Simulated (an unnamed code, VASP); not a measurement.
# Rb2MnF6 in two plane-wave programs

Wanted: the spread between two codes on one cell, functional and k mesh.

Method: plane waves, with VASP 6.6.1 beside it; single point at PBEsol, DFT+U, in the unnamed code.

**1. Set-up**

It takes space group Fm-3m (No. 225, cubic). Conventional cell: a = 8.430 Å, b = 8.430 Å, c = 8.430 Å, α = 90.00°, β = 90.00°, γ = 90.00°. Nearest to Rb lie 12 F at 3.00 Å. Mn has 6 F at 1.73 Å nearest. Nearest to F lie 1 Mn at 1.73 Å and 4 Rb at 3.00 Å. Farther neighbours and most contacts between anions are not listed.

**2. The unnamed code: single point, PBEsol, DFT+U**

The unnamed code runs on its default PAW (the set named soft_2) files.

With cell and atoms fixed, the geometry can't cause a difference; cores, projectors, grids and the points listed under the comparison can.

input.yaml reads:

```yaml
crystal:
  lattice:
    - [0.0, 4.215, 4.215]
    - [4.215, 0.0, 4.215]
    - [4.215, 4.215, 0.0]
  atoms:
    - { symbol: Rb, position: [0.75, 0.75, 0.75] }
    - { symbol: Rb, position: [0.25, 0.25, 0.25] }
    - { symbol: Mn, position: [0.0, 0.0, 0.0] }
    - { symbol: F, position: [0.795, 0.795, 0.205] }
    - { symbol: F, position: [0.205, 0.205, 0.795] }
    - { symbol: F, position: [0.795, 0.205, 0.795] }
    - { symbol: F, position: [0.205, 0.795, 0.795] }
    - { symbol: F, position: [0.205, 0.795, 0.205] }
    - { symbol: F, position: [0.795, 0.205, 0.205] }
hamiltonian:
  xc: pbesol
  pseudopotentials: { kind: paw }
  hubbard: { sites: [{ species: Mn, l: d, u_eff: 4.0 }] }
kpoints:
  mp_grid: { grid: [4, 4, 4] }
scf:
  occupations: { method: gaussian, width: 0.05 }
  n_extra_bands: 6
output:
  forces: true
  stress: true
  eigenvalues: true
  write_density: true
  write_potential: true
  elf: true
  volumetric_format: npy
```

The run is started by

```console
$ dft run input.yaml --threads 4 --pin off --max-ram 9216MiB --backend cpu --events-out ev --progress --plain --runs-dir out
```

Numbers of over 12 decimals in the logs are rounded to 6 here.

What it wrote:

```text
Rb: projections on atomic orbitals take those of the free atom [Ar 3d10] 4s2 4p6 5s1, of charge +0.00 (hamiltonian.pseudopotentials.projection_atoms); the dataset's partial waves leave at most 2.5e-6 of an orbital's norm unspanned inside its sphere
Mn: projections on atomic orbitals take those of the free atom [Ne] 3s2 3p6 3d5 4s2, of charge +0.00 (hamiltonian.pseudopotentials.projection_atoms); the dataset's partial waves leave at most 9.0e-7 of an orbital's norm unspanned inside its sphere
F: projections on atomic orbitals take those of the free atom [He] 2s2 2p5, of charge +0.00 (hamiltonian.pseudopotentials.projection_atoms); the dataset's partial waves leave at most 1.6e-8 of an orbital's norm unspanned inside its sphere
scf.n_extra_bands = 6 over 38 filled bands (N_el = 75.0): the run solves 44 bands
Engine: dft, aarch64-unknown-linux-gnu
Pseudopotentials: kind: paw
Pseudopotential: Rb, paw, valence charge 9, recommended cutoff 420 eV (normal), Rb.paw
Pseudopotential: Mn, paw, valence charge 15, recommended cutoff 420 eV (normal), Mn.paw
Pseudopotential: F, paw, valence charge 7, recommended cutoff 420 eV (normal), F.paw
Functional definition: PBEsol
  exchange = pbesol_x
  correlation = pbesol_c
Crystal: 9 atoms, lattice volume = 149.769 Å³
Basis set: ecut = 420 eV, 2891 PW (Γ), exchange–correlation on 80×80×80 points (8 copies of the dense FFT grid, shifted against one another)
Bands: 44, of which v1, the nominal top of the filled ones, is band 38 counted from 1 (37 counted from 0)
Symmetry: 48 space group operations
Space group: Fm-3m (ITA 225), of the structure as read, at distance tolerance 5.3e-5 Å
k-points: 8 of 64
Non-local potential: Rb, projectors of the file, l = 0: 3, l = 1: 2, l = 2: 2
Non-local potential: Mn, projectors of the file, l = 0: 3, l = 1: 2, l = 2: 3, l = 3: 1
Non-local potential: F, projectors of the file, l = 0: 2, l = 1: 2, l = 2: 1
PAW form: soft (Blöchl's): semilocal exchange-correlation on the pseudo side does not see the compensation charge
PAW frozen core: Rb, regenerated for the run's functional, and the local potential with it (the file was generated under x = pbe(κ = 0.804, μ = 0.219515), c = pbe(β = 0.066725))
PAW frozen core: Mn, regenerated for the run's functional, and the local potential with it (the file was generated under x = pbe(κ = 0.804, μ = 0.219515), c = pbe(β = 0.066725))
PAW frozen core: F, regenerated for the run's functional, and the local potential with it (the file was generated under x = pbe(κ = 0.804, μ = 0.219515), c = pbe(β = 0.066725))
PAW one-centre angular grid: Rb, 110 points (default); XC on 64 Gauss nodes
PAW one-centre angular grid: Mn, 590 points (default); XC on 64 Gauss nodes
PAW one-centre angular grid: F, 110 points (default); XC on 64 Gauss nodes
Initial density: superposition of atomic densities (chi_scale 0.1, normalization cell, long waves of neutral atoms under a Hubbard term (reshape's long-wave potential 0.00 eV rms, cloud 2.77 Å wide))
Initial wavefunctions: pseudopotential atomic-orbital guess
Functional: x = pbesol(κ = 0.804, μ = 0.123457), c = pbesol(β = 0.046)
SCF iter   1: F=—  HF=-15125.140100 eV  |F-HF|=—  |Δ(HF+E_count)|=         —  Δρ=3.73e-1  dr2=2.06e2  ethr=3.10e-3  ⟨swp⟩=6.8  Hψ=1496  notcnv=0  defer=1
preconditioner: auto → LDOS  [metal: Δε(μ)=0.011 eV  Ē_g=11.866 eV  σ=0.050 eV  W_gap=0.12  n_scr=26 (ndim 8)  ℏωp=24.1 eV  f_vac=0.094  D(μ)=30.94/eV (n_scr^D=560)  β→1.0]
SCF iter   2: F=—  HF=-15359.854422 eV  |F-HF|=—  |Δ(HF+E_count)|=    2.35e2  Δρ=7.22e-1  dr2=6.61e2  ethr=3.10e-3  ⟨swp⟩=6.6  Hψ=1441  notcnv=0  defer=8  recentre
SCF iter   3: F=—  HF=-15131.147517 eV  |F-HF|=—  |Δ(HF+E_count)|=    2.29e2  Δρ=3.47e-1  dr2=2.09e2  ethr=3.10e-3  ⟨swp⟩=6.5  Hψ=1163  notcnv=0  defer=10
SCF iter   4: F=—  HF=-15109.831957 eV  |F-HF|=—  |Δ(HF+E_count)|=    2.13e1  Δρ=1.18e-1  dr2=1.74e1  ethr=3.10e-3  ⟨swp⟩=4.0  Hψ=837  notcnv=0  defer=11
SCF iter   5: F=—  HF=-15106.740817 eV  |F-HF|=—  |Δ(HF+E_count)|=    3.09e0  Δρ=5.44e-2  dr2=3.70e0  ethr=3.10e-3  ⟨swp⟩=3.9  Hψ=787  notcnv=0  defer=8
SCF iter   6: F=—  HF=-15106.002180 eV  |F-HF|=—  |Δ(HF+E_count)|=   7.39e-1  Δρ=1.53e-2  dr2=2.24e-1  ethr=3.10e-3  ⟨swp⟩=2.9  Hψ=705  notcnv=0  defer=8
SCF iter   7: F=—  HF=-15106.043642 eV  |F-HF|=—  |Δ(HF+E_count)|=   4.15e-2  Δρ=1.56e-2  dr2=3.21e-1  ethr=2.98e-4  ⟨swp⟩=3.0  Hψ=679  notcnv=0  defer=8
SCF iter   8: F=—  HF=-15106.020423 eV  |F-HF|=—  |Δ(HF+E_count)|=   2.32e-2  Δρ=1.14e-2  dr2=7.89e-2  ethr=2.98e-4  ⟨swp⟩=2.5  Hψ=408  notcnv=0  defer=8
SCF iter   9: F=—  HF=-15106.020381 eV  |F-HF|=—  |Δ(HF+E_count)|=   4.24e-5  Δρ=9.01e-3  dr2=7.51e-2  ethr=1.05e-4  ⟨swp⟩=2.0  Hψ=751  notcnv=0  defer=8
SCF iter  10: F=—  HF=-15106.019465 eV  |F-HF|=—  |Δ(HF+E_count)|=   9.15e-4  Δρ=5.72e-3  dr2=1.32e-2  ethr=1.00e-4  ⟨swp⟩=2.1  Hψ=409  notcnv=0  defer=8
[...]
SCF iter  16: F=—  HF=-15106.034882 eV  |F-HF|=—  |Δ(HF+E_count)|=   2.24e-4  Δρ=5.10e-4  dr2=7.64e-5  ethr=2.27e-7  ⟨swp⟩=2.0  Hψ=512  notcnv=0  defer=8
SCF iter  17: F=—  HF=-15106.035007 eV  |F-HF|=—  |Δ(HF+E_count)|=   1.25e-4  Δρ=3.92e-4  dr2=3.50e-5  ethr=1.02e-7  ⟨swp⟩=2.0  Hψ=362  notcnv=0  defer=8
SCF iter  18: F=—  HF=-15106.035146 eV  |F-HF|=—  |Δ(HF+E_count)|=   1.39e-4  Δρ=2.44e-4  dr2=1.52e-5  ethr=4.67e-8  ⟨swp⟩=2.0  Hψ=500  notcnv=0  defer=8
SCF iter  19: F=—  HF=-15106.035203 eV  |F-HF|=—  |Δ(HF+E_count)|=   5.71e-5  Δρ=1.54e-4  dr2=8.32e-6  ethr=2.02e-8  ⟨swp⟩=2.0  Hψ=510  notcnv=0  defer=8
SCF iter  20: F=—  HF=-15106.035223 eV  |F-HF|=—  |Δ(HF+E_count)|=   2.01e-5  Δρ=8.12e-5  dr2=1.67e-6  ethr=1.11e-8  ⟨swp⟩=2.0  Hψ=500  notcnv=0  defer=8
SCF iter  21: F=—  HF=-15106.035228 eV  |F-HF|=—  |Δ(HF+E_count)|=   4.82e-6  Δρ=5.26e-5  dr2=1.26e-6  ethr=2.23e-9  ⟨swp⟩=2.0  Hψ=504  notcnv=0  defer=8
SCF iter  22: F=—  HF=-15106.035230 eV  |F-HF|=—  |Δ(HF+E_count)|=   2.41e-6  Δρ=3.17e-5  dr2=3.35e-7  ethr=1.67e-9  ⟨swp⟩=2.0  Hψ=500  notcnv=0  defer=8
SCF iter  23: F=—  HF=-15106.035231 eV  |F-HF|=—  |Δ(HF+E_count)|=   6.56e-7  Δρ=2.48e-5  dr2=2.47e-7  ethr=4.47e-10  ⟨swp⟩=1.6  Hψ=354  notcnv=0  defer=8
SCF iter  24: F=—  HF=-15106.035231 eV  |F-HF|=—  |Δ(HF+E_count)|=   3.13e-7  Δρ=1.50e-5  dr2=1.03e-7  ethr=3.30e-10  ⟨swp⟩=2.0  Hψ=495  notcnv=0  defer=8
SCF iter  25: F=-15106.035232 eV  HF=-15106.035232 eV  |F-HF|=9.85e-8  |Δ(HF+E_count)|=   1.76e-7  Δρ=1.14e-5  dr2=6.01e-8  ethr=1.33e-10  ⟨swp⟩=15.2  Hψ=2701  notcnv=0
SCF 1 converged in 25 iterations: F = -15106.035232 eV  dr2 = 6.01e-8
  greatest PAW one-centre occupation: 1.000 electrons in one spin orbital (limit 2), on the Mn atom at site 2 (counted from 0), in its partial waves of l = 0
SCF converged after 25 iterations
Free energy (F): -15106.035232 eV
Harris-Foulkes:  -15106.035232 eV  (|F-HF|=9.85e-8)
Internal energy: -15105.978107 eV  (E = F + TS)
E sigma→0 (E₀):  -15106.006669 eV
Entropy (-TS):   -0.057125 eV (-6.347 meV/atom)
Fermi energy:    4.120438 eV
--- Per-component energies (eV) ---
  E_band       = -798.827736
  E_kinetic    = 1931.854432
  E_local      = -9490.503178  (includes V_loc(G=0)·N_el)
  E_nonlocal   = 1028.558726
  E_hartree    = 3756.939634
  E_xc         = -845.871610
  E_vxc        = -1029.646566  (∫ρ·V_xc dr)
  E_hubbard    = 4.518700  (on-site DFT+U / exact-exchange correction)
  E_vhub       = -1.138787  (the Hubbard potential's part of the band-sum identity)
  E_paw        = -7561.568319  (= ΣΔE_a)
  E_vpaw       = -751.842616  (= ΣTr[D̂ρ^β])
  E_aug_tail   = 0.012083  (compensation charges beyond the density's cutoff)
  E_ewald      = -3930.590223
  E_core_change = 0.671648  (= ΣΔE_core)
  E_smearing   = -0.057125  (= −TS)
  E_closure    = -0.000000  (closes the sum)
  Σ components = -15106.035232   (vs F -15106.035232, Δ=0.00e0)
--- Forces (eV/Å), atoms counted from 1 ---
  atom   1  Rb    -0.00000000     0.00000000    -0.00000000
  atom   2  Rb    -0.00000000    -0.00000000    -0.00000000
  atom   3  Mn     0.00000000    -0.00000000    -0.00000000
  atom   4  F     -0.00000000    -0.00000000    -2.42228112
  atom   5  F      0.00000000    -0.00000000     2.42228112
  atom   6  F      0.00000000    -2.42228112    -0.00000000
  atom   7  F     -2.42228112    -0.00000000     0.00000000
  atom   8  F      0.00000000     2.42228112     0.00000000
  atom   9  F      2.42228112     0.00000000    -0.00000000
  max |Σ_I F_I| component: 4.44e-16 eV/Å
--- Stress (GPa, compression-positive) ---
        8.598942       0.000000       0.000000
        0.000000       8.598942       0.000000
       -0.000000       0.000000       8.598942
  P = ⅓ Tr σ = 8.5989 GPa (85.989 kbar)
--- Band table (eV; the first three rows and the last of 8) ---
  k-point 0: bands = [... 34 lower, 1.1361, 1.1361, 4.1177, 4.1177, 4.1177, 8.0964, 8.0964, 8.8638, ... 2 higher]
  k-point 1: bands = [... 34 lower, 1.0926, 1.1049, 4.0970, 4.1278, 4.1278, 8.0492, 8.0492, 9.5193, ... 2 higher]
  k-point 2: bands = [... 34 lower, 1.0445, 1.0716, 4.0754, 4.1367, 4.1367, 8.0056, 8.0056, 10.6920, ... 2 higher]
  k-point 7: bands = [... 34 lower, 1.0547, 1.0547, 4.0887, 4.0887, 4.1745, 7.8130, 8.0440, 11.4769, ... 2 higher]
Occupation matrices written to <dir>
```

Wall time 2.8 s (4 threads of Arm Neoverse V2, shared host); peak memory 0.51 GiB; 10 s of CPU time.

The run ends at a pressure of 8.60 GPa, with forces up to 2.4 eV/Å.

[end of part 1 of 2]

[Lines on the potential files, build, host, timing and source positions are cut from VASP's logs without a mark.]

[Logs are printed without paths, hosts, clocks, repeated set-up lines and the standing remarks that a program may print on its own settings, such as how far it seeks lower states.]

[Hosts, paths, dates, database ids (printed as entryN), source tags and the programs' standing remarks are cut or masked in the printed files.]
